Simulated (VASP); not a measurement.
**Which magnetic order does FeSb take?**

Is FeSb a ferromagnet or an antiferromagnet at this level? The start is a cell from a database of measured crystal structures.

Program: VASP 6.6.1. Level of theory: PBE, spin-polarised, from parallel moments; plane waves and PAW (Fe, Sb), in the first sound run; inputs show where later runs differ. Results are calculated unless marked as measured.

The database entry behind the starting cell differs from later determinations by our own check (0.1 to 0.3 % short, probably kX units), so it need not match the best structure at ambient conditions.

## 1. The structure

The structure is hexagonal, space group P6_3/mmc (No. 194). Conventional cell: a = 4.060 Å, b = 4.060 Å, c = 5.130 Å, α = 90.00°, β = 90.00°, γ = 120.00°. Fe has 2 Fe at 2.56 Å and 6 Sb at 2.67 Å nearest. Sb has 6 Fe at 2.67 Å nearest. Farther neighbours are not listed.

Structure file:

```xyz
4
Lattice="4.0600 0.0000 0.0000 -2.0300 3.5161 0.0000 0.0000 0.0000 5.1300" Properties=species:S:1:pos:R:3 pbc="T T T"
Fe    0.0000    0.0000    0.0000
Fe    0.0000    0.0000    2.5650
Sb    0.0000    2.3440    1.2825
Sb    2.0300    1.1720    3.8475
```

## 2. Magnetic order, 4 atoms, start order ferro

Each run starts from other signs of the moments at the same geometry and cutoff; gentle mixing helps it keep them. Any wave vector in a name is a fraction of the reciprocal vectors of the first cell as typed.

INCAR

```
SYSTEM = FeSb
PREC = Accurate
ENCUT = 350
EDIFF = 1E-06
NELM = 150
ISMEAR = -1
SIGMA = 0.1
LREAL = .FALSE.
ALGO = Normal
GGA = PE
NBANDS = 22
ISPIN = 2
MAGMOM = 2.8 2.8 0 0
LASPH = .TRUE.
LMAXMIX = 4
LORBIT = 11
LWAVE = .FALSE.
LCHARG = .TRUE.
KPAR = 4
AMIX = 0.2
BMIX = 1E-04
AMIX_MAG = 0.8
BMIX_MAG = 1E-04
```

POSCAR

```
FeSb
1.0
    4.0600000000      0.0000000000      0.0000000000
   -2.0300000000      3.5160631394      0.0000000000
    0.0000000000      0.0000000000      5.1300000000
Fe Sb
2 2
Direct
    0.0000000000      0.0000000000      0.0000000000
    0.0000000000      0.0000000000      0.5000000000
    0.3333333333      0.6666666667      0.2500000000
    0.6666666667      0.3333333333      0.7500000000
```

KPOINTS

```
Automatic mesh
0
Gamma
10 10 8
0 0 0
```

The projector-augmented-wave data sets are Fe and Sb (PBE family, release 64).

On the command line:

```sh
$ mpirun -np 4 vasp_std
```

What it wrote:

```text
[banner, memory and clock lines left out]
running    4 mpi-ranks, on    1 nodes
 distrk:  each k-point on    1 cores,    4 groups
 distr:  one band on    1 cores,    1 groups

 POSCAR found type information on POSCAR FeSb
 POSCAR found :  2 types and       4 ions
 LDA part: xc-table for (Slater+PW92), standard interpolation
 POSCAR, INCAR and KPOINTS ok, starting setup
 FFT: planning ... GRIDC
 FFT: planning ... GRID_SOFT
 FFT: planning ... GRID
 WAVECAR not read
 entering main loop
       N       E                     dE             d eps       ncg     rms          rms(c)
DAV:   1     0.128438013793E+03    0.12844E+03   -0.79144E+03  6192   0.819E+02
DAV:   2    -0.197338799072E+02   -0.14817E+03   -0.14028E+03  6196   0.228E+02
DAV:   3    -0.262452011031E+02   -0.65113E+01   -0.62663E+01  7732   0.571E+01
DAV:   4    -0.264086414808E+02   -0.16344E+00   -0.16310E+00  6984   0.928E+00
DAV:   5    -0.264139296430E+02   -0.52882E-02   -0.52873E-02  7860   0.179E+00    0.148E+01
DAV:   6    -0.253905517550E+02    0.10234E+01   -0.94878E+00  7720   0.485E+01    0.888E+00
DAV:   7    -0.248436734460E+02    0.54688E+00   -0.17845E+00  7400   0.217E+01    0.531E+00
DAV:   8    -0.247508201534E+02    0.92853E-01   -0.30933E-01  6852   0.381E+00    0.263E+00
DAV:   9    -0.247267354289E+02    0.24085E-01   -0.10170E-01  7554   0.347E+00    0.768E-01
DAV:  10    -0.247308662616E+02   -0.41308E-02   -0.11647E-02  7504   0.984E-01    0.455E-01
DAV:  11    -0.247309801850E+02   -0.11392E-03   -0.35002E-03  8850   0.679E-01    0.219E-01
DAV:  12    -0.247309831981E+02   -0.30131E-05   -0.12201E-03  7564   0.400E-01    0.104E-01
DAV:  13    -0.247309718497E+02    0.11348E-04   -0.24485E-04  9336   0.124E-01    0.384E-02
DAV:  14    -0.247309741606E+02   -0.23109E-05   -0.33684E-05  8426   0.494E-02    0.198E-02
DAV:  15    -0.247309740171E+02    0.14345E-06   -0.55609E-06  7026   0.266E-02
   1 F= -.24730974E+02 E0= -.24655781E+02  d E =-.150387E+00  mag=     2.9970
```

Run time: 19 s. Hardware: 4 MPI ranks of Intel Xeon 6975P-C (Granite Rapids), shared host; peak memory 0.92 GiB; 76 s of CPU time.

Lines that name or quote the potential files are left out of all logs, and their timing lines are given in words.

Parts of OUTCAR (step 2):

```text
ion  position               nearest neighbor table
   1  0.000  0.000  0.000-   2 2.56   2 2.56   4 2.67   3 2.67   4 2.67   3 2.67   4 2.67   3 2.67

  LATTYP: Found a hexagonal cell.
 ALAT       =     4.0600000000
 C/A-ratio  =     1.2635467980

 Subroutine GETGRP returns: Found 24 space group operations
 (whereof 12 operations were pure point group operations)

The static configuration has the point symmetry D_3d.
 The point group associated with its full space group is D_6h.

 Found     70 irreducible k-points:

   k-points           NKPTS =     70   k-points in BZ     NKDIM =     70   number of bands    NBANDS=     22

   dimension x,y,z NGX =    28 NGY =   28 NGZ =   32
   dimension x,y,z NGXF=    56 NGYF=   56 NGZF=   64

   ENCUT  =  350.0 eV  25.72 Ry    5.07 a.u.   6.19  6.19  7.83*2*pi/ulx,y,z

   NELECT =      26.0000    total number of electrons

 k-points in reciprocal lattice and weights: Automatic mesh
   0.00000000  0.00000000  0.00000000       0.001
   0.10000000 -0.00000000  0.00000000       0.007
   0.20000000 -0.00000000  0.00000000       0.007
   0.30000000  0.00000000  0.00000000       0.007
   0.40000000  0.00000000  0.00000000       0.007
   0.50000000  0.00000000  0.00000000       0.004
   0.10000000  0.10000000  0.00000000       0.007
   0.20000000  0.10000000  0.00000000       0.015
   0.30000000  0.10000000  0.00000000       0.015
[...]
0.40000000  0.20000000  0.50000000       0.007
   0.30000000  0.30000000  0.50000000       0.007

 average (electrostatic) potential at core
       1 -41.0980       2 -41.0980       3 -84.7382       4 -84.7382

 E-fermi :   8.0320

 spin component 1
 k-point     1 :       0.0000    0.0000    0.0000
  band No.  band energies     occupation
    ...
      8       5.5213      1.00000
      9       6.3796      1.00000
     10       6.3796      1.00000
     11       6.9601      0.99998
     12       6.9601      0.99998
     13       8.6846      0.00146
     14       8.6846      0.00146
     15       8.7613      0.00068
     16      10.8343      0.00000
     17      10.8343      0.00000
    ...

 k-point     2 :       0.1000   -0.0000    0.0000
  band No.  band energies     occupation
    ...
      9       6.2945      1.00000
     10       6.4051      1.00000
     11       6.9535      0.99998
     12       6.9608      0.99998
     13       7.9360      0.72330
     14       8.3494      0.04016
     15       8.7055      0.00119
     16      10.1619      0.00000
     17      11.1240      0.00000
     18      11.7867      0.00000
    ...

 k-point     3 :       0.2000   -0.0000    0.0000
  band No.  band energies     occupation
    ...
     10       6.4734      1.00000
     11       6.9284      0.99998
     12       6.9381      0.99998
     13       6.9628      0.99998
     14       7.6943      0.96700
     15       8.5126      0.00812
     16       9.5444      0.00000
     17      11.2606      0.00000
     18      11.6107      0.00000
     19      12.6577      0.00000
    ...

 k-point     4 :       0.3000    0.0000    0.0000
  band No.  band energies     occupation
    ...
     10       6.4220      1.00000
     11       6.5602      1.00000
     12       6.9211      0.99999
     13       6.9668      0.99998
     14       7.0399      0.99995
     15       8.0773      0.38873
     16       8.8540      0.00027
     17      10.5135      0.00000
     18      11.9666      0.00000
     19      12.2534      0.00000
    ...

 k-point     5 :       0.4000    0.0000    0.0000
  band No.  band energies     occupation
    ...
     11       6.5183      1.00000
     12       6.6323      1.00000
     13       6.9074      0.99999
     14       6.9720      0.99998
     15       7.3735      0.99862
     16       8.2215      0.13070
     17      10.0341      0.00000
     18      11.9992      0.00000
     19      12.1564      0.00000
     20      13.7275      0.00000
    ...

 k-point     6 :       0.5000    0.0000    0.0000
  band No.  band energies     occupation
    ...
     12       6.6600      1.00000
     13       6.8860      0.99999
     14       6.9517      0.99998
     15       6.9748      0.99997
     16       7.9430      0.70898
     17       9.8974      0.00000
     18      11.9265      0.00000
     19      12.2145      0.00000
     20      13.5656      0.00000
     21      13.6450      0.00000
    ...

  Total       -1.4863841     -1.4863841     -2.4423121     -0.0000000     -0.0000000      0.0000000
  in kB      -32.5193286    -32.5193286    -53.4332621     -0.0000000     -0.0000000      0.0000000
  external PRESSURE =     -39.4906398 kB  Pullay stress =       0.0000000 kB

  energy-cutoff  :      350.00
  volume of cell :       73.23
      direct lattice vectors                 reciprocal lattice vectors
     4.060000000  0.000000000  0.000000000     0.246305419  0.142204500  0.000000000
    -2.030000000  3.516063139  0.000000000     0.000000000  0.284409000  0.000000000
     0.000000000  0.000000000  5.130000000     0.000000000  0.000000000  0.194931774

 POSITION                                       TOTAL-FORCE (eV/Angst)
 -----------------------------------------------------------------------------------
      0.00000      0.00000      0.00000        -0.000000      0.000000     -0.000000
      0.00000      0.00000      2.56500        -0.000000      0.000000     -0.000000
     -0.00000      2.34404      1.28250         0.000000      0.000000      0.000000
      2.03000      1.17202      3.84750        -0.000000     -0.000000     -0.000000
 -----------------------------------------------------------------------------------
    total drift:                               -0.000000      0.000000     -0.000000

  FREE ENERGIE OF THE ION-ELECTRON SYSTEM (eV)
  ---------------------------------------------------
  free  energy   TOTEN  =       -24.7309740171 eV

  energy  without entropy=      -24.5805874394  energy(sigma->0) =      -24.65578073

 total charge
# of ion       s       p       d       tot
------------------------------------------
    1        0.402   0.433   6.363   7.197
    2        0.402   0.433   6.363   7.197
    3        1.119   1.240   0.071   2.430
    4        1.119   1.240   0.071   2.430
--------------------------------------------------
tot          3.042   3.345  12.868  19.254

 magnetization (x)
# of ion       s       p       d       tot
------------------------------------------
    1        0.011   0.006   1.602   1.620
    2        0.011   0.006   1.602   1.620
    3       -0.001  -0.074  -0.003  -0.078
    4       -0.001  -0.074  -0.003  -0.078
--------------------------------------------------
tot          0.021  -0.136   3.199   3.083

[... 6 further parts left out ...]
```

The magnetic state follows from one typed start and may not be the lowest.

This step gave:

| Item | Value |
| --- | --- |
| electronic cycles | 15 |
| electrons | 26 |
| free energy (TOTEN) | -24.73 eV |
| energy at zero smearing | -24.66 eV |
| Fermi energy | 8.032 eV |
| moment of the cell, from the last line of the log | 2.997 μB |
| metallic | yes |

Spin moment in the PAW sphere by atom:

| atom | spin moment in the PAW sphere (μB) |
| --- | --- |
| Fe1 | 1.62 |
| Fe2 | 1.62 |
| Sb3 | -0.08 |
| Sb4 | -0.08 |

Spin density in the ac plane at fractional y = 0.000, with atoms of Fe within 0.2 Å of it.

Values in e/Å³, 17 rows by 14 columns, each cell a mean:
```
1.8 1.3 0.3 0.1 0.0 0.0 0.0 0.0 0.0 0.0 0.0 0.1 0.7 1.4
0.7 0.5 0.2 0.0 0.0 0.0 0.0 0.0 0.0 0.0 0.0 0.1 0.3 0.6
0.0 0.0 0.0 0.0 0.0 0.0 0.0 0.0 0.0 0.0 0.0 0.0 0.0 0.0
0.0 0.0 0.0 0.0 0.0 0.0 0.0 0.0 0.0 0.0 0.0 0.0 0.0 0.0
0.0 0.0 0.0 0.0 0.0 0.0 0.0 0.0 0.0 0.0 0.0 0.0 0.0 0.0
0.1 0.1 0.0 0.0 0.0 0.0 0.0 0.0 0.0 0.0 0.0 0.0 0.1 0.1
0.8 0.6 0.2 0.0 0.0 0.0 0.0 0.0 0.0 0.0 0.0 0.1 0.4 0.7
2.0 1.4 0.4 0.1 0.0 0.0 0.0 0.0 0.0 0.0 0.0 0.1 0.7 1.6
2.2 1.5 0.4 0.1 0.0 0.0 0.0 0.0 0.0 0.0 0.0 0.1 0.7 1.7
1.2 0.9 0.3 0.1 0.0 0.0 0.0 0.0 0.0 0.0 0.0 0.1 0.5 1.0
0.2 0.2 0.1 0.0 0.0 0.0 0.0 0.0 0.0 0.0 0.0 0.0 0.1 0.2
0.0 0.0 0.0 0.0 0.0 0.0 0.0 0.0 0.0 0.0 0.0 0.0 0.0 0.0
0.0 0.0 0.0 0.0 0.0 0.0 0.0 0.0 0.0 0.0 0.0 0.0 0.0 0.0
0.0 0.0 0.0 0.0 0.0 0.0 0.0 0.0 0.0 0.0 0.0 0.0 0.0 0.0
0.3 0.2 0.1 0.0 0.0 0.0 0.0 0.0 0.0 0.0 0.0 0.0 0.2 0.3
1.5 1.1 0.3 0.1 0.0 0.0 0.0 0.0 0.0 0.0 0.0 0.1 0.6 1.2
2.3 1.5 0.4 0.1 0.0 0.0 0.0 0.0 0.0 0.0 0.0 0.1 0.7 1.8
```
Columns run along a (4.1 Å), rows up along c (5.1 Å). Atoms in or near the plane, at fractional coordinates: Fe at (0.00, 0.00), Fe at (0.00, 0.50).

Valence density in the ac plane at fractional y = 0.000, with atoms of Fe within 0.2 Å of it. It is the smooth field of the valence electrons, not physical close to the nuclei.

Ten even steps from '0' (0.2 e/Å³) to '9' (7.8 e/Å³), each cell a mean:
```
75100000000026
32000000000012
00000000000000
00000000000000
00000000000000
00000000000000
32000000000012
85100000000036
96100000000037
53100000000014
10000000000001
00000000000000
00000000000000
00000000000000
11000000000001
64100000000025
96200000000037
```
Columns run along a (4.1 Å), rows up along c (5.1 Å). Atoms in or near the plane, at fractional coordinates: Fe at (0.00, 0.00), Fe at (0.00, 0.50).

The largest moment at the end is 1.62 μB, and the moments of the cell sum to 3.00 μB.

(Part 1 of 4 ends here.)

[Lines on the potential files, build, host, timing and source positions are cut from VASP's logs without a mark.]

[Logs are printed without paths, hosts, clocks, repeated set-up lines and the standing remarks that a program may print on its own settings, such as how far it seeks lower states.]

[Hosts, paths, dates, database ids (printed as entryN), source tags and the programs' standing remarks are cut or masked in the printed files.]

[Runs that stopped without an error message from VASP are left out.]

[In band tables of VASP the shares of atoms and orbitals are scaled to a sum of 1 inside the atoms' spheres.]
